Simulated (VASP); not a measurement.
Level of theory: PBEsol GGA, VASP's PBE PAW potentials (set 64) (plane waves; VASP 6.6.1). For the first row: Numerical set-up: 520 eV cut-off, 11×11×11 Γ-centred mesh, Gaussian smearing of 0.050 eV, potentials Li_sv H.

| system | energy (eV/atom) |
|---|---|
| LiH (rock salt) | -3.0602 |
| Li atom | -0.2889 |
| H atom | -0.9456 |

Atoms are spin-polarised in a large box without symmetry, with the spin fixed by Hund's rule; no zero-point energy is added.

Q: What is the cohesive energy per atom of LiH?

A: The references average (1×(-0.2889) + 1×(-0.9456))/2 = -0.6172 eV, so the cohesive energy is -0.6172 − (-3.0602) = 2.443 eV/atom. Measured: 2.490 eV/atom at 0 K (as given by Daniel Mejia-Rodriguez et al., Physical Review B (2018), arXiv:1807.09216; static lattice: zero-point vibration energy added).
